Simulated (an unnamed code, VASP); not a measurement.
# Zr5Sb3 (P6_3/mcm) in two plane-wave programs

Wanted: the spread between two codes on one cell, functional and k mesh. The cell is taken from a series of runs on this material, whose earlier steps may have relaxed, scaled, displaced or heated it; both programs get it as it stands.

Calculated with the unnamed code; plane waves, with VASP 6.6.1 beside it; PBE.

**1. Starting point**

Symmetry: P6_3/mcm, No. 193, hexagonal system. Conventional cell: a = 8.495 Å, b = 8.495 Å, c = 5.781 Å, α = 90.00°, β = 90.00°, γ = 120.00°. Zr has 5 Sb at 2.89 to 3.10 Å nearest. Nearest to Zr lie 2 Zr at 2.89 Å and 6 Sb at 3.01 Å. Nearest to Sb lie 9 Zr at 2.89 to 3.10 Å. Farther neighbours are not listed.

Structure file:

```cif
data_structure
_symmetry_space_group_name_H-M 'P 1'
_symmetry_Int_Tables_number 1
_cell_length_a 8.4955
_cell_length_b 8.4955
_cell_length_c 5.7813
_cell_angle_alpha 90.000
_cell_angle_beta 90.000
_cell_angle_gamma 120.000
_cell_volume 361.35
loop_
_atom_site_label
_atom_site_type_symbol
_atom_site_fract_x
_atom_site_fract_y
_atom_site_fract_z
_atom_site_occupancy
Zr1 Zr 0.25483 0.00000 0.25000 1
Zr2 Zr 0.25483 0.25483 0.75000 1
Zr3 Zr 0.00000 0.74517 0.75000 1
Zr4 Zr 0.00000 0.25483 0.25000 1
Zr5 Zr 0.74517 0.74517 0.25000 1
Zr6 Zr 0.74517 0.00000 0.75000 1
Zr7 Zr 0.33333 0.66667 0.00000 1
Zr8 Zr 0.66667 0.33333 0.50000 1
Zr9 Zr 0.66667 0.33333 0.00000 1
Zr10 Zr 0.33333 0.66667 0.50000 1
Sb11 Sb 0.61354 0.00000 0.25000 1
Sb12 Sb 0.61354 0.61354 0.75000 1
Sb13 Sb 0.00000 0.38646 0.75000 1
Sb14 Sb 0.00000 0.61354 0.25000 1
Sb15 Sb 0.38646 0.38646 0.25000 1
Sb16 Sb 0.38646 0.00000 0.75000 1
```

**2. The unnamed code: relaxation of cell and atoms, PBE**

The unnamed code runs on its default PAW (the set named soft_2) files.

The relaxed volume is the usual yardstick between codes: in a stiff, nearly cubic crystal its relative difference is about their pressure difference at one cell divided by the bulk modulus.

The input, input.yaml:

```yaml
crystal:
  lattice:
    - [8.4954633, 0.0, 0.0]
    - [-4.2477317, 7.3572871, 0.0]
    - [0.0, 0.0, 5.7813255]
  atoms:
    - { symbol: Zr, position: [0.25483397, 0.0, 0.25], spin: 0.3 }
    - { symbol: Zr, position: [0.25483397, 0.25483397, 0.75], spin: 0.3 }
    - { symbol: Zr, position: [0.0, 0.74516603, 0.75], spin: 0.3 }
    - { symbol: Zr, position: [0.0, 0.25483397, 0.25], spin: 0.3 }
    - { symbol: Zr, position: [0.74516603, 0.74516603, 0.25], spin: 0.3 }
    - { symbol: Zr, position: [0.74516603, 0.0, 0.75], spin: 0.3 }
    - { symbol: Zr, position: [0.33333333, 0.66666667, 0.0], spin: 0.3 }
    - { symbol: Zr, position: [0.66666667, 0.33333333, 0.5], spin: 0.3 }
    - { symbol: Zr, position: [0.66666667, 0.33333333, 0.0], spin: 0.3 }
    - { symbol: Zr, position: [0.33333333, 0.66666667, 0.5], spin: 0.3 }
    - { symbol: Sb, position: [0.61354407, 0.0, 0.25], spin: 0.3 }
    - { symbol: Sb, position: [0.61354407, 0.61354407, 0.75], spin: 0.3 }
    - { symbol: Sb, position: [0.0, 0.38645593, 0.75], spin: 0.3 }
    - { symbol: Sb, position: [0.0, 0.61354407, 0.25], spin: 0.3 }
    - { symbol: Sb, position: [0.38645593, 0.38645593, 0.25], spin: 0.3 }
    - { symbol: Sb, position: [0.38645593, 0.0, 0.75], spin: 0.3 }
magnetization:
  spin_polarized: true
basis:
  ecutwfc: 420
  xc_grid: 2
hamiltonian:
  xc: pbe
kpoints:
  mp_grid: { grid: [6, 6, 7] }
scf:
  occupations: { method: fermi_dirac, width: 0.05 }
  max_iter: 150
output:
  forces: true
  stress: true
relax:
  f_tol: 0.01
  max_steps: 60
  cell: {}
checkpoint:
  write: "../pbe.run"
  compress: false
  write_wavefunctions: false
  write_every: 100000
```

Run with:

```bash
> dft run input.yaml --threads 4 --pin off --max-ram 5652MiB --backend cpu --events-out ev --progress --plain --runs-dir out
```

Numbers of over 12 decimals in the logs are rounded to 6 here.

The program printed:

```text
Engine: dft, x86_64-unknown-linux-gnu
Pseudopotentials: kind: paw
Pseudopotential: Zr, paw, valence charge 12, recommended cutoff 420 eV (normal), Zr.paw
Pseudopotential: Sb, paw, valence charge 15, recommended cutoff 420 eV (normal), Sb.paw
Functional definition: PBE
  parameter kappa = 0.804
  parameter beta = 0.066725
  exchange = pbe_x(kappa = kappa, mu = beta*pi^2/3)
  correlation = pbe_c(beta = beta)
Crystal: 16 atoms, lattice volume = 361.353 Å³
Basis set: ecut = 420 eV, 7033 PW (Γ), exchange–correlation on 120×120×80 points (8 copies of the dense FFT grid, shifted against one another)
Bands: 129, of which v1, the nominal top of the filled ones, is band 105 counted from 1 (104 counted from 0)
Symmetry: 24 space group operations
Space group: P63/mcm (ITA 193), of the structure as read, at distance tolerance 7.1e-5 Å
Magnetic group: BNS 193.253 (UNI 1483), of the structure as read, at distance tolerance 7.1e-5 Å
k-points: 28 of 252
Non-local potential: Zr, projectors of the file, l = 0: 3, l = 1: 2, l = 2: 2, l = 3: 2
Non-local potential: Sb, projectors of the file, l = 0: 2, l = 1: 2, l = 2: 2, l = 3: 2
PAW form: soft (Blöchl's): semilocal exchange-correlation on the pseudo side does not see the compensation charge
PAW one-centre angular grid: Zr, 590 points (default); XC on 64 Gauss nodes
PAW one-centre angular grid: Sb, 590 points (default); XC on 64 Gauss nodes
Initial density: superposition of atomic densities (chi_scale 0.1, normalization cell, long waves kept (reshape's long-wave potential 0.03 eV rms))
Starting moments: Σ|m| = 4.8 μB on 16 of 16 sites
Initial wavefunctions: pseudopotential atomic-orbital guess
Functional: x = pbe(κ = 0.804, μ = 0.219515), c = pbe(β = 0.066725)
SCF iter   1: F=—  HF=-80754.875517 eV  |F-HF|=—  |Δ(HF+E_count)|=         —  Δρ=1.86e-2 (↑1.86e-2 ↓1.81e-2)  dr2=1.03e1  dr2_m=7.47e-2  M=2.097 μB ∫|m|=2.103 μB  β_m=0.30  ethr=3.10e-3  ⟨swp⟩=6.4  Hψ=29094  notcnv=0  defer=7
Mixer restart at iter 1: flushing history
preconditioner: auto → Kerker (q_TF=auto, 2.492 Å⁻¹)  [metal: Δε(μ)=0.009 eV  Ē_g=5.518 eV  σ=0.050 eV  W_gap=0.05  n_scr=82 (ndim 8)  ℏωp=16.3 eV  f_vac=0.000  D(μ)=14.34/eV (n_scr^D=124)]
spin=Collinear: Kerker preconditioning applied to the charge; magnetization (m = ρ↑ − ρ↓) channel mixes plain (no charge-response kernel on spin).
SCF iter   2: F=—  HF=-80755.586453 eV  |F-HF|=—  |Δ(HF+E_count)|=   7.11e-1  Δρ=1.43e-2 (↑1.43e-2 ↓1.40e-2)  dr2=6.07e0  dr2_m=4.34e-2  M=1.903 μB ∫|m|=1.909 μB  β_m=0.65  ethr=3.10e-3  ⟨swp⟩=1.9  Hψ=8789  notcnv=0  defer=324
SCF iter   3: F=—  HF=-80755.917438 eV  |F-HF|=—  |Δ(HF+E_count)|=   3.31e-1  Δρ=2.32e-3 (↑2.32e-3 ↓2.13e-3)  dr2=8.58e-2  dr2_m=1.14e-3  M=1.168 μB ∫|m|=1.221 μB  β_m=0.72  ethr=2.89e-3  ⟨swp⟩=2.8  Hψ=10271  notcnv=0  defer=551
SCF iter   4: F=—  HF=-80756.160882 eV  |F-HF|=—  |Δ(HF+E_count)|=         —  Δρ=1.48e-3 (↑1.48e-3 ↓1.33e-3)  dr2=4.93e-2  dr2_m=2.09e-3  M=0.833 μB ∫|m|=0.887 μB  β_m=0.72  ethr=4.08e-5  ⟨swp⟩=2.6  Hψ=12100  notcnv=0  defer=519
Mixer restart at iter 4: flushing history
SCF iter   5: F=—  HF=-80756.180870 eV  |F-HF|=—  |Δ(HF+E_count)|=   2.00e-2  Δρ=8.28e-4 (↑8.28e-4 ↓7.77e-4)  dr2=1.38e-2  dr2_m=1.04e-3  M=0.675 μB ∫|m|=0.720 μB  β_m=0.86  ethr=2.35e-5  ⟨swp⟩=2.0  Hψ=8638  notcnv=0  defer=521
SCF iter   6: F=—  HF=-80756.181185 eV  |F-HF|=—  |Δ(HF+E_count)|=   3.15e-4  Δρ=4.96e-4 (↑4.96e-4 ↓3.48e-4)  dr2=4.08e-3  dr2_m=3.50e-4  M=0.413 μB ∫|m|=0.442 μB  β_m=0.93  ethr=6.58e-6  ⟨swp⟩=2.0  Hψ=9063  notcnv=0  defer=521
SCF iter   7: F=—  HF=-80756.182905 eV  |F-HF|=—  |Δ(HF+E_count)|=   1.72e-3  Δρ=3.09e-4 (↑3.09e-4 ↓2.53e-4)  dr2=4.35e-4  dr2_m=2.40e-4  M=0.341 μB ∫|m|=0.364 μB  β_m=0.96  ethr=1.94e-6  ⟨swp⟩=2.0  Hψ=8907  notcnv=0  defer=521
SCF iter   8: F=—  HF=-80756.183586 eV  |F-HF|=—  |Δ(HF+E_count)|=   6.81e-4  Δρ=1.72e-4 (↑1.32e-4 ↓1.72e-4)  dr2=1.03e-4  dr2_m=7.15e-5  M=0.190 μB ∫|m|=0.203 μB  β_m=0.98  ethr=2.07e-7  ⟨swp⟩=2.0  Hψ=13325  notcnv=0  defer=521
[...]
SCF iter   9: F=—  HF=-80756.186775 eV  |F-HF|=—  |Δ(HF+E_count)|=   3.29e-8  Δρ=7.46e-7 (↑6.10e-7 ↓7.46e-7)  dr2=2.29e-9  dr2_m=1.43e-9  M=0.001 μB ∫|m|=0.001 μB  β_m=0.99  ethr=3.86e-11  ⟨swp⟩=2.6  Hψ=9582  notcnv=0
SCF iter  10: F=—  HF=-80756.186775 eV  |F-HF|=—  |Δ(HF+E_count)|=   4.98e-9  Δρ=4.10e-7 (↑3.15e-7 ↓4.10e-7)  dr2=3.16e-9  dr2_m=2.54e-10  M=0.000 μB ∫|m|=0.000 μB  β_m=0.93  ethr=1.09e-12  ⟨swp⟩=2.8  Hψ=13865  notcnv=0
SCF iter  11: F=—  HF=-80756.186775 eV  |F-HF|=—  |Δ(HF+E_count)|=   1.14e-9  Δρ=7.30e-8 (↑6.70e-8 ↓7.30e-8)  dr2=1.61e-10  dr2_m=4.73e-12  M=0.000 μB ∫|m|=0.000 μB  β_m=0.97  ethr=1.09e-12  ⟨swp⟩=2.4  Hψ=13436  notcnv=0
SCF iter  12: F=—  HF=-80756.186775 eV  |F-HF|=—  |Δ(HF+E_count)|=  4.37e-11  Δρ=8.03e-9 (↑8.03e-9 ↓6.28e-9)  dr2=6.71e-13  dr2_m=4.61e-14  M=0.000 μB ∫|m|=0.000 μB  β_m=0.98  ethr=1.00e-12  ⟨swp⟩=2.0  Hψ=7499  notcnv=0
SCF iter  13: F=-80756.186775 eV  HF=-80756.186775 eV  |F-HF|=2.91e-11  |Δ(HF+E_count)|=  1.46e-11  Δρ=5.71e-9 (↑5.66e-9 ↓5.71e-9)  dr2=2.14e-12  dr2_m=7.38e-15  M=0.000 μB ∫|m|=0.000 μB  ethr=1.00e-12  ⟨swp⟩=2.7  Hψ=16922  notcnv=0
[...]
SCF iter   2: F=—  HF=-80756.186970 eV  |F-HF|=—  |Δ(HF+E_count)|=   5.95e-4  Δρ=8.03e-7 (↑8.03e-7 ↓8.03e-7)  dr2=7.49e-10  dr2_m=5.22e-15  M=0.000 μB ∫|m|=0.000 μB  β_m=0.60  ethr=2.60e-12  ⟨swp⟩=4.0  Hψ=15724  notcnv=0
SCF iter   3: F=—  HF=-80756.186970 eV  |F-HF|=—  |Δ(HF+E_count)|=   1.76e-8  Δρ=1.75e-7 (↑1.75e-7 ↓1.75e-7)  dr2=7.31e-11  dr2_m=1.57e-15  M=0.000 μB ∫|m|=0.000 μB  β_m=0.73  ethr=1.00e-12  ⟨swp⟩=1.0  Hψ=7224  notcnv=0
SCF iter   4: F=-80756.186970 eV  HF=-80756.186970 eV  |F-HF|=1.46e-11  |Δ(HF+E_count)|=  7.28e-10  Δρ=2.41e-8 (↑2.38e-8 ↓2.41e-8)  dr2=2.49e-11  dr2_m=2.95e-16  M=0.000 μB ∫|m|=0.000 μB  ethr=1.00e-12  ⟨swp⟩=2.3  Hψ=19372  notcnv=0
the starting moments were not kept: the SCF closed with an absolute magnetisation of 5.3e-7 μB, where they sum to 4.8 μB in size (16 sites). That is at most 0.1 of that sum. Measured as dr2_m measures the in/out step, that magnetisation stands 5.0e-15 eV from none, at or under the dr2_threshold of 1.6e-10 eV: it is no larger than a step whose dr2_m would equal this threshold.
SCF 4 converged in 4 iterations: F = -80756.186970 eV  dr2 = 2.49e-11
relax step   4: F+E_penalty+E_count = -80756.18696952 eV  Δ(F+E_penalty+E_count) = -1.949e-4 eV  max|allowed force component| = 4.700e-3 eV/Å  Δτ_max = 0.0000 Å  P = +0.021 GPa  Ω = 362.278 Å³  stress off target by 4.62e-2 GPa  SCF on the basis re-selected at this cell (its energy is not comparable with the rows above)  (4 SCF iters)
basis re-selected at this cell: Δ(F+E_penalty+E_count) = -1.949e-4 eV, ΔP = -0.000 GPa vs the last step (what re-selecting the basis moved, of the pressure what is left beyond the Pulay correction that the steps carried, after the strain that the cell walked since its last selection, with what the two solves' SCF thresholds leave and, on support functions, any second-order correction that the steps lacked; it is no m [...]
SCF converged after 4 iterations
Magnetization: 0.0000 μB (105.0000 up, 105.0000 down)
Absolute magnetization: 0.0000 μB (∫|ρ↑−ρ↓|, with the PAW one-centre terms)
Spin contamination: 0.0000 ħ² per cell (⟨S²⟩ above its minimum at these occupations)
Per-site moments (μB) at R_I (Å): [(4.437002888996692e-8, 1.194443), (4.4370029001204354e-8, 1.194443), (4.43700291175917e-8, 1.194443), (4.43700290714975e-8, 1.194443), (4.4370028978998234e-8, 1.194443), (4.4370029018717223e-8, 1.194443), (7.100927542846953e-9, 1.194254), (7.100927521103534e-9, 1.194254), (7.100927639527335e-9, 1.194254), (7.100927364293914e-9, 1.194254), (-1.0874008426720866e-9, 1.194443), (-1.0874011562584557e-9, 1.194443), (-1.0874012624327794e-9, 1.194443), (-1.0874013298987383e-9, 1.194443), (-1.0874011580198932e-9, 1.194443), (-1.0874007717254317e-9, 1.194443)]
Free energy (F): -80756.186970 eV
Harris-Foulkes:  -80756.186970 eV  (|F-HF|=1.46e-11)
Internal energy: -80756.029106 eV  (E = F + TS)
E sigma→0 (E₀):  -80756.108038 eV
Entropy (-TS):   -0.157864 eV (-9.866 meV/atom)
Fermi energy:    14.646796 eV
--- Per-component energies (eV) ---
  E_band       = -1559.865522
  E_kinetic    = 4590.372969
  E_local      = -15093.170124  (includes V_loc(G=0)·N_el)
  E_nonlocal   = 2989.837640
  E_hartree    = 6127.854687
  E_xc         = -2456.421338
  E_vxc        = -2500.700461  (∫ρ·V_xc dr)
  E_paw        = -57011.079744  (= ΣΔE_a)
  E_vpaw       = -3801.915250  (= ΣTr[D̂ρ^β])
  E_aug_tail   = 0.000239  (compensation charges beyond the density's cutoff)
  E_ewald      = -19903.423434
  E_smearing   = -0.157864  (= −TS)
  E_closure    = 0.000000  (closes the sum)
  Σ components = -80756.186970   (vs F -80756.186970, Δ=0.00e0)
--- Forces (eV/Å), atoms counted from 1 ---
  atom   1  Zr    -0.00469963    -0.00000000     0.00000000
  atom   2  Zr    -0.00234982    -0.00407000     0.00000000
  atom   3  Zr    -0.00234982     0.00407000     0.00000000
  atom   4  Zr     0.00234982    -0.00407000     0.00000000
  atom   5  Zr     0.00234982     0.00407000     0.00000000
  atom   6  Zr     0.00469963     0.00000000     0.00000000
  atom   7  Zr    -0.00000000    -0.00000000     0.00000000
  atom   8  Zr     0.00000000     0.00000000     0.00000000
  atom   9  Zr     0.00000000     0.00000000     0.00000000
  atom  10  Zr    -0.00000000    -0.00000000     0.00000000
  atom  11  Sb    -0.00338671    -0.00000000     0.00000000
  atom  12  Sb    -0.00169336    -0.00293298     0.00000000
  atom  13  Sb    -0.00169336     0.00293298     0.00000000
  atom  14  Sb     0.00169336    -0.00293298     0.00000000
  atom  15  Sb     0.00169336     0.00293298     0.00000000
  atom  16  Sb     0.00338671     0.00000000     0.00000000
  max |Σ_I F_I| component: 5.20e-18 eV/Å
--- Stress (GPa, compression-positive) ---
        0.007818       0.000000       0.000000
       -0.000000       0.007818       0.000000
        0.000000       0.000000       0.046176
  P = ⅓ Tr σ = 0.0206 GPa (0.206 kbar)
--- Relaxed structure (3 steps of the walk, 2 accepted, 1 SCFs on fresh bases) ---
  F+E_penalty+E_count = -80756.18696952 eV   max|allowed force component| = 4.700e-3 eV/Å   (the final SCF, on the basis selected at the relaxed cell)
  cell:  # Å, volume = 362.2777 Å³
    - [8.499710, 2.8881944204289384e-8, 0.0]
    - [-4.249855, 7.360965, 0.0]
    - [0.0, 0.0, 5.790322]
  atoms:
    - { symbol: Zr, position: [0.253788, -1.20179003246298e-19, 0.25] }
    - { symbol: Zr, position: [0.253788, 0.253788, 0.750000] }
    - { symbol: Zr, position: [0.0, 0.746212, 0.750000] }
    - { symbol: Zr, position: [0.0, 0.253788, 0.25] }
    - { symbol: Zr, position: [0.746212, 0.746212, 0.25] }
    - { symbol: Zr, position: [0.746212, 1.0094994913658405e-19, 0.750000] }
    - { symbol: Zr, position: [0.333333, 0.666667, 0] }
    - { symbol: Zr, position: [0.666667, 0.333333, 0.5] }
    - { symbol: Zr, position: [0.666667, 0.333333, 0] }
    - { symbol: Zr, position: [0.333333, 0.666667, 0.5] }
    - { symbol: Sb, position: [0.612815, 0, 0.25] }
    - { symbol: Sb, position: [0.612815, 0.612815, 0.750000] }
    - { symbol: Sb, position: [-2.7755575615628914e-17, 0.387185, 0.750000] }
    - { symbol: Sb, position: [-1.1102230246251565e-16, 0.612815, 0.25] }
    - { symbol: Sb, position: [0.387185, 0.387185, 0.25] }
    - { symbol: Sb, position: [0.387185, 0, 0.750000] }
```

It took 60 s on 4 threads of AMD EPYC 9R45 (Zen 5), shared host; peak memory 2.6 GiB.

(Part 1 of 2 ends here.)

[Lines on the potential files, build, host, timing and source positions are cut from VASP's logs without a mark.]

[Logs are printed without paths, hosts, clocks, repeated set-up lines and the standing remarks that a program may print on its own settings, such as how far it seeks lower states.]

[Hosts, paths, dates, database ids (printed as entryN), source tags and the programs' standing remarks are cut or masked in the printed files.]

[VASP runs that did not converge can be left out without a line of their own.]
